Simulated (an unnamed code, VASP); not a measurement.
# Ta3N5 in two plane-wave programs, part 2 of 2

One calculation is typed for both programs; each brings its own data sets. How far apart do they land? The cell is taken from a series of runs on this material, whose earlier steps may have relaxed, scaled, displaced or heated it; both programs get it as it stands.

VASP 6.6.1 and the unnamed code.

So far: The structure; VASP: single point, PBEsol, spin-orbit coupling.

### 3. The unnamed code: single point, PBEsol, spin-orbit coupling

Level of this step: the unnamed code beside VASP: Kohn-Sham DFT, plane waves, PBEsol, spin-orbit coupling (unnamed code).

The unnamed code runs on its PAW fully relativistic soft_1 files.

The same cell, functional and mesh now go to the unnamed code, which takes its cutoff from its data sets.

Input file input.yaml:

```yaml
crystal:
  lattice:
    - [1.9431, -5.1059, 0.0]
    - [1.9431, 5.1059, 0.0]
    - [0.0, 0.0, 10.2624]
  atoms:
    - { symbol: Ta, position: [0.86545, 0.13455, 0.44094] }
    - { symbol: Ta, position: [0.13455, 0.86545, 0.94094] }
    - { symbol: Ta, position: [0.13455, 0.86545, 0.55906] }
    - { symbol: Ta, position: [0.86545, 0.13455, 0.05906] }
    - { symbol: Ta, position: [0.1971, 0.8029, 0.25] }
    - { symbol: Ta, position: [0.8029, 0.1971, 0.75] }
    - { symbol: "N", position: [0.69138, 0.30862, 0.92622] }
    - { symbol: "N", position: [0.30862, 0.69138, 0.42622] }
    - { symbol: "N", position: [0.30862, 0.69138, 0.07378] }
    - { symbol: "N", position: [0.69138, 0.30862, 0.57378] }
    - { symbol: "N", position: [0.95299, 0.04701, 0.88051] }
    - { symbol: "N", position: [0.04701, 0.95299, 0.38051] }
    - { symbol: "N", position: [0.04701, 0.95299, 0.11949] }
    - { symbol: "N", position: [0.95299, 0.04701, 0.61949] }
    - { symbol: "N", position: [0.76322, 0.23678, 0.25] }
    - { symbol: "N", position: [0.23678, 0.76322, 0.75] }
kpoints:
  mp_grid: { grid: [5, 5, 2] }
  band_path:
    path:
      - [[0.0, 0.0, 0.0], [0.28620643, 0.28620643, 0.0], [0.0, 0.5, 0.0], [0.0, 0.5, 0.5], [0.28620643, 0.28620643, 0.5], [0.0, 0.0, 0.5], [0.0, 0.0, 0.0], [-0.5, 0.5, 0.0], [-0.28620643, 0.71379357, 0.0], [-0.28620643, 0.71379357, 0.5], [-0.5, 0.5, 0.5], [-0.5, 0.5, 0.0]]
      - [[0.0, 0.0, 0.5], [-0.5, 0.5, 0.5]]
    npoints: 4
scf:
  occupations: { method: fixed }
  n_extra_bands: 40
hamiltonian:
  xc: pbesol
  pseudopotentials: { kind: paw_fr, paw: { folder: soft_1 }, xc_functional: pbe }
magnetization:
  noncollinear: true
  spin_orbit: true
output:
  optics:
    e_range: [0, 6]
    de: 0.025
    sigma: 0.1
    nscf_kmesh: { grid: [6, 6, 2] }
    kdotp_interpolation: "on"
    bands: { spectra_wanted_up_to: 6 }
  write_bands: true
```

The run is started by

```bash
$ dft run input.yaml --threads 8 --pin off --max-ram 24576MiB --backend cpu --events-out ev --progress --plain --runs-dir out
```

Numbers of over 12 decimals in the logs are rounded to 6 here.

Log:

```text
scf.n_extra_bands = 40 over 128 filled bands (N_el = 128.0): the run solves 168 bands
Engine: dft, aarch64-unknown-linux-gnu
Pseudopotentials: kind: paw_fr
Pseudopotential: Ta, paw, valence charge 13, recommended cutoff 420 eV (normal), soft_1/Ta.paw
Pseudopotential: N, paw, valence charge 5, recommended cutoff 420 eV (normal), soft_1/N.paw
Functional definition: PBEsol
  exchange = pbesol_x
  correlation = pbesol_c
non-collinear run that drives no moment, with spin-orbit: no starting moment large enough to seed its density (crystal.atoms[].spin), no starting occupations that ask for one, no magnetisation constraint and no magnetic field, so the semilocal B_xc is pinned to zero
Crystal: 16 atoms, lattice volume = 203.632 Å³
Basis set: ecut = 420 eV, 3985 PW (Γ)
Bands: 168, of which v1, the nominal top of the filled ones, is band 128 counted from 1 (127 counted from 0)
Symmetry: 8 space group operations + 8 with time reversal
Magnetic group: BNS 63.458 (UNI 556), of the structure as read, at distance tolerance 5.9e-5 Å
k-points: 18 of 50
Projection manifold: j_resolved (fully-relativistic pseudo-atomic orbitals)
Non-local potential: Ta, projectors of the file, resolved by j, l = 0: 3, l = 1: 4, l = 2: 4, l = 3: 2
Non-local potential: N, projectors of the file, resolved by j, l = 0: 2, l = 1: 4, l = 2: 2
PAW form: soft (Blöchl's): semilocal exchange-correlation on the pseudo side does not see the compensation charge
PAW frozen core: Ta, regenerated for the run's functional, and the local potential with it (the file was generated under x = pbe(κ = 0.804, μ = 0.219515), c = pbe(β = 0.066725))
PAW frozen core: N, regenerated for the run's functional, and the local potential with it (the file was generated under x = pbe(κ = 0.804, μ = 0.219515), c = pbe(β = 0.066725))
PAW one-centre angular grid: Ta, 590 points (default); XC on 64 Gauss nodes
PAW one-centre angular grid: N, 110 points (default); XC on 64 Gauss nodes
Initial density: superposition of atomic densities (chi_scale 0.1, normalization cell, long waves kept (reshape's long-wave potential 0.01 eV rms))
Initial wavefunctions: pseudopotential atomic-orbital guess
Functional: x = pbesol(κ = 0.804, μ = 0.123457), c = pbesol(β = 0.046)
SCF iter   1: F=—  HF=-62787.308296 eV  |F-HF|=—  |Δ(HF+E_count)|=         —  Δρ=1.08e-1  dr2=2.76e1  dr2_m=0.00e0 (ungated)  ethr=3.10e-3  |M|=0.00e0 ∫|m|=0.00e0 μB  |m|>n=0.0e0 m-floor=0.0e0 τ_xc=0.0e0  β_m=0.30  ⟨swp⟩=4.5  Hψ=6393  notcnv=0  defer=638
preconditioner: auto → Resta (q_TF=auto, 2.525 Å⁻¹)  ε∞=5.7  [insulator: Δε(μ)=2.674 eV  Ē_g=10.705 eV  n_scr=56 (ndim 8)  ℏωp=23.3 eV  f_vac=0.013  ε∞_Penn≈5.7]
spin=Noncollinear: Resta preconditioning applied to the charge; magnetization (m_x, m_y, m_z) channels mix plain (no charge-response kernel on spin).
SCF iter   2: F=—  HF=-62781.773457 eV  |F-HF|=—  |Δ(HF+E_count)|=    5.53e0  Δρ=5.33e-2  dr2=5.79e0  dr2_m=0.00e0 (ungated)  ethr=3.10e-3  |M|=0.00e0 ∫|m|=0.00e0 μB  |m|>n=0.0e0 m-floor=0.0e0 τ_xc=0.0e0  β_m=0.41  ⟨swp⟩=2.0  Hψ=2516  notcnv=0  defer=626
SCF iter   3: F=—  HF=-62780.547324 eV  |F-HF|=—  |Δ(HF+E_count)|=    1.23e0  Δρ=2.59e-2  dr2=1.01e0  dr2_m=0.00e0 (ungated)  ethr=3.10e-3  |M|=0.00e0 ∫|m|=0.00e0 μB  |m|>n=0.0e0 m-floor=0.0e0 τ_xc=0.0e0  β_m=0.70  ⟨swp⟩=2.0  Hψ=1970  notcnv=0  defer=626
SCF iter   4: F=—  HF=-62780.319439 eV  |F-HF|=—  |Δ(HF+E_count)|=   2.28e-1  Δρ=5.24e-3  dr2=8.36e-2  dr2_m=0.00e0 (ungated)  ethr=7.91e-4  |M|=0.00e0 ∫|m|=0.00e0 μB  |m|>n=0.0e0 m-floor=0.0e0 τ_xc=0.0e0  β_m=0.68  ⟨swp⟩=2.1  Hψ=2074  notcnv=0  defer=642
SCF iter   5: F=—  HF=-62780.312875 eV  |F-HF|=—  |Δ(HF+E_count)|=   6.56e-3  Δρ=2.45e-3  dr2=1.49e-2  dr2_m=0.00e0 (ungated)  ethr=6.53e-5  |M|=0.00e0 ∫|m|=0.00e0 μB  |m|>n=0.0e0 m-floor=0.0e0 τ_xc=0.0e0  β_m=0.82  ⟨swp⟩=2.2  Hψ=2132  notcnv=0  defer=644
SCF iter   6: F=—  HF=-62780.318119 eV  |F-HF|=—  |Δ(HF+E_count)|=   5.24e-3  Δρ=1.17e-3  dr2=4.46e-3  dr2_m=0.00e0 (ungated)  ethr=1.16e-5  |M|=0.00e0 ∫|m|=0.00e0 μB  |m|>n=0.0e0 m-floor=0.0e0 τ_xc=0.0e0  β_m=0.79  ⟨swp⟩=2.1  Hψ=1920  notcnv=0  defer=648
SCF iter   7: F=—  HF=-62780.318837 eV  |F-HF|=—  |Δ(HF+E_count)|=   7.18e-4  Δρ=3.50e-4  dr2=3.75e-4  dr2_m=0.00e0 (ungated)  ethr=3.49e-6  |M|=0.00e0 ∫|m|=0.00e0 μB  |m|>n=0.0e0 m-floor=0.0e0 τ_xc=0.0e0  β_m=0.90  ⟨swp⟩=2.0  Hψ=1786  notcnv=0  defer=648
SCF iter   8: F=—  HF=-62780.319153 eV  |F-HF|=—  |Δ(HF+E_count)|=   3.17e-4  Δρ=1.18e-4  dr2=4.43e-5  dr2_m=0.00e0 (ungated)  ethr=2.93e-7  |M|=0.00e0 ∫|m|=0.00e0 μB  |m|>n=0.0e0 m-floor=0.0e0 τ_xc=0.0e0  β_m=0.89  ⟨swp⟩=2.0  Hψ=1897  notcnv=0  defer=624
SCF iter   9: F=—  HF=-62780.319197 eV  |F-HF|=—  |Δ(HF+E_count)|=   4.35e-5  Δρ=7.02e-5  dr2=1.17e-5  dr2_m=0.00e0 (ungated)  ethr=3.46e-8  |M|=0.00e0 ∫|m|=0.00e0 μB  |m|>n=0.0e0 m-floor=0.0e0 τ_xc=0.0e0  β_m=0.87  ⟨swp⟩=2.1  Hψ=1925  notcnv=0  defer=614
[...]
SCF converged after 16 iterations
Magnetization: |M| = 0.0000 μB,  M = (+0.0000, +0.0000, +0.0000) μB
Absolute magnetization: 0.0000 μB (∫|m|)
  site 0: m = (+0.0000, +0.0000, +0.0000) μB, |m| = 0.0000 μB  (R = 0.81 Å)
  site 1: m = (+0.0000, +0.0000, +0.0000) μB, |m| = 0.0000 μB  (R = 0.81 Å)
  site 2: m = (+0.0000, +0.0000, +0.0000) μB, |m| = 0.0000 μB  (R = 0.81 Å)
  site 3: m = (+0.0000, +0.0000, +0.0000) μB, |m| = 0.0000 μB  (R = 0.81 Å)
  site 4: m = (+0.0000, +0.0000, +0.0000) μB, |m| = 0.0000 μB  (R = 0.84 Å)
  site 5: m = (+0.0000, +0.0000, +0.0000) μB, |m| = 0.0000 μB  (R = 0.84 Å)
  site 6: m = (+0.0000, +0.0000, +0.0000) μB, |m| = 0.0000 μB  (R = 0.84 Å)
  site 7: m = (+0.0000, +0.0000, +0.0000) μB, |m| = 0.0000 μB  (R = 0.84 Å)
  site 8: m = (+0.0000, +0.0000, +0.0000) μB, |m| = 0.0000 μB  (R = 0.84 Å)
  site 9: m = (+0.0000, +0.0000, +0.0000) μB, |m| = 0.0000 μB  (R = 0.84 Å)
  site 10: m = (+0.0000, +0.0000, +0.0000) μB, |m| = 0.0000 μB  (R = 0.81 Å)
  site 11: m = (+0.0000, +0.0000, +0.0000) μB, |m| = 0.0000 μB  (R = 0.81 Å)
  site 12: m = (+0.0000, +0.0000, +0.0000) μB, |m| = 0.0000 μB  (R = 0.81 Å)
  site 13: m = (+0.0000, +0.0000, +0.0000) μB, |m| = 0.0000 μB  (R = 0.81 Å)
  site 14: m = (+0.0000, +0.0000, +0.0000) μB, |m| = 0.0000 μB  (R = 0.85 Å)
  site 15: m = (+0.0000, +0.0000, +0.0000) μB, |m| = 0.0000 μB  (R = 0.85 Å)
Free energy (F): -62780.319121 eV
Harris-Foulkes:  -62780.319121 eV  (|F-HF|=0.00e0)
Internal energy: -62780.319121 eV  (E = F + TS)
E sigma→0 (E₀):  -62780.319121 eV
Fermi energy:    11.742049 eV
--- Per-component energies (eV) ---
  E_band       = -1031.955752
  E_kinetic    = 3593.233719
  E_local      = -7347.340411  (includes V_loc(G=0)·N_el)
  E_nonlocal   = 313.672704
  E_hartree    = 2689.587123
  E_xc         = -2481.788208
  E_vxc        = -2125.769695  (∫ρ·V_xc dr)
  E_paw        = -50445.849150  (= ΣΔE_a)
  E_vpaw       = -844.935527  (= ΣTr[D̂ρ^β])
  E_aug_tail   = 0.009225  (compensation charges beyond the density's cutoff)
  E_ewald      = -9103.438537
  E_core_change = 1.594415  (= ΣΔE_core)
  E_smearing   = -0.000000  (= −TS)
  E_closure    = 0.000000  (closes the sum)
  Σ components = -62780.319121   (vs F -62780.319121, Δ=0.00e0)
--- Band table (eV; the first three rows and the last of 18) ---
  k-point 0: bands = [... 124 lower, 11.4224, 11.4224, 11.7420, 11.7420, 13.1681, 13.1681, 13.4731, 13.4731, ... 36 higher]
  k-point 1: bands = [... 124 lower, 11.2208, 11.2208, 11.2208, 11.2208, 13.3501, 13.3501, 13.3501, 13.3501, ... 36 higher]
  k-point 2: bands = [... 124 lower, 11.1088, 11.1088, 11.6402, 11.6402, 13.7194, 13.7194, 14.0336, 14.0336, ... 36 higher]
  k-point 17: bands = [... 124 lower, 11.1314, 11.1314, 11.1314, 11.1314, 13.3227, 13.3227, 13.3227, 13.3227, ... 36 higher]
```

Wall time 32 min (8 threads of Arm Neoverse V1, shared host); peak memory 6.9 GiB.

### 4. Differences

Known differences besides the potentials themselves: spin-orbit coupling enters by fully relativistic files in the unnamed code and inside the spheres in VASP; fixed occupations in the unnamed code, narrow Gaussian smearing in VASP; the data sets hold 128 valence electrons in the unnamed code (on its PAW fully relativistic soft_1 files) and 116 in VASP; the cutoff is 420 eV in the unnamed code and 520 eV in VASP; the unnamed code makes its cores anew for this functional, VASP keeps those of its PBE data sets. Total energies have different zeros and are not compared.

Both answers:

```csv
quantity,unnamed code,VASP,difference
gap on the k mesh (eV),1.215,1.149,+0.066
```

A gap on the mesh is an upper bound, since the band edges may lie between its points.

### 5. Summary of results

* difference in gap on the k mesh (single point, PBEsol, spin-orbit coupling): 0.066 eV

In words: The difference in gap on the k mesh is 0.066 eV (single point, PBEsol, spin-orbit coupling), within the 0.08 eV picked in this series as the mark of a large difference. The data sets hold unlike numbers of valence electrons (128 in the unnamed code and 116 in VASP), so part of the differences may come from the potentials. Such differences can come from data sets, numerical settings and the points named under the comparisons, not from the functional's error against experiment.

[Lines on the potential files, build, host, timing and source positions are cut from VASP's logs without a mark.]

[Logs are printed without paths, hosts, clocks, repeated set-up lines and the standing remarks that a program may print on its own settings, such as how far it seeks lower states.]

[Hosts, paths, dates, database ids (printed as entryN), source tags and the programs' standing remarks are cut or masked in the printed files.]

[VASP runs that did not converge can be left out without a line of their own.]
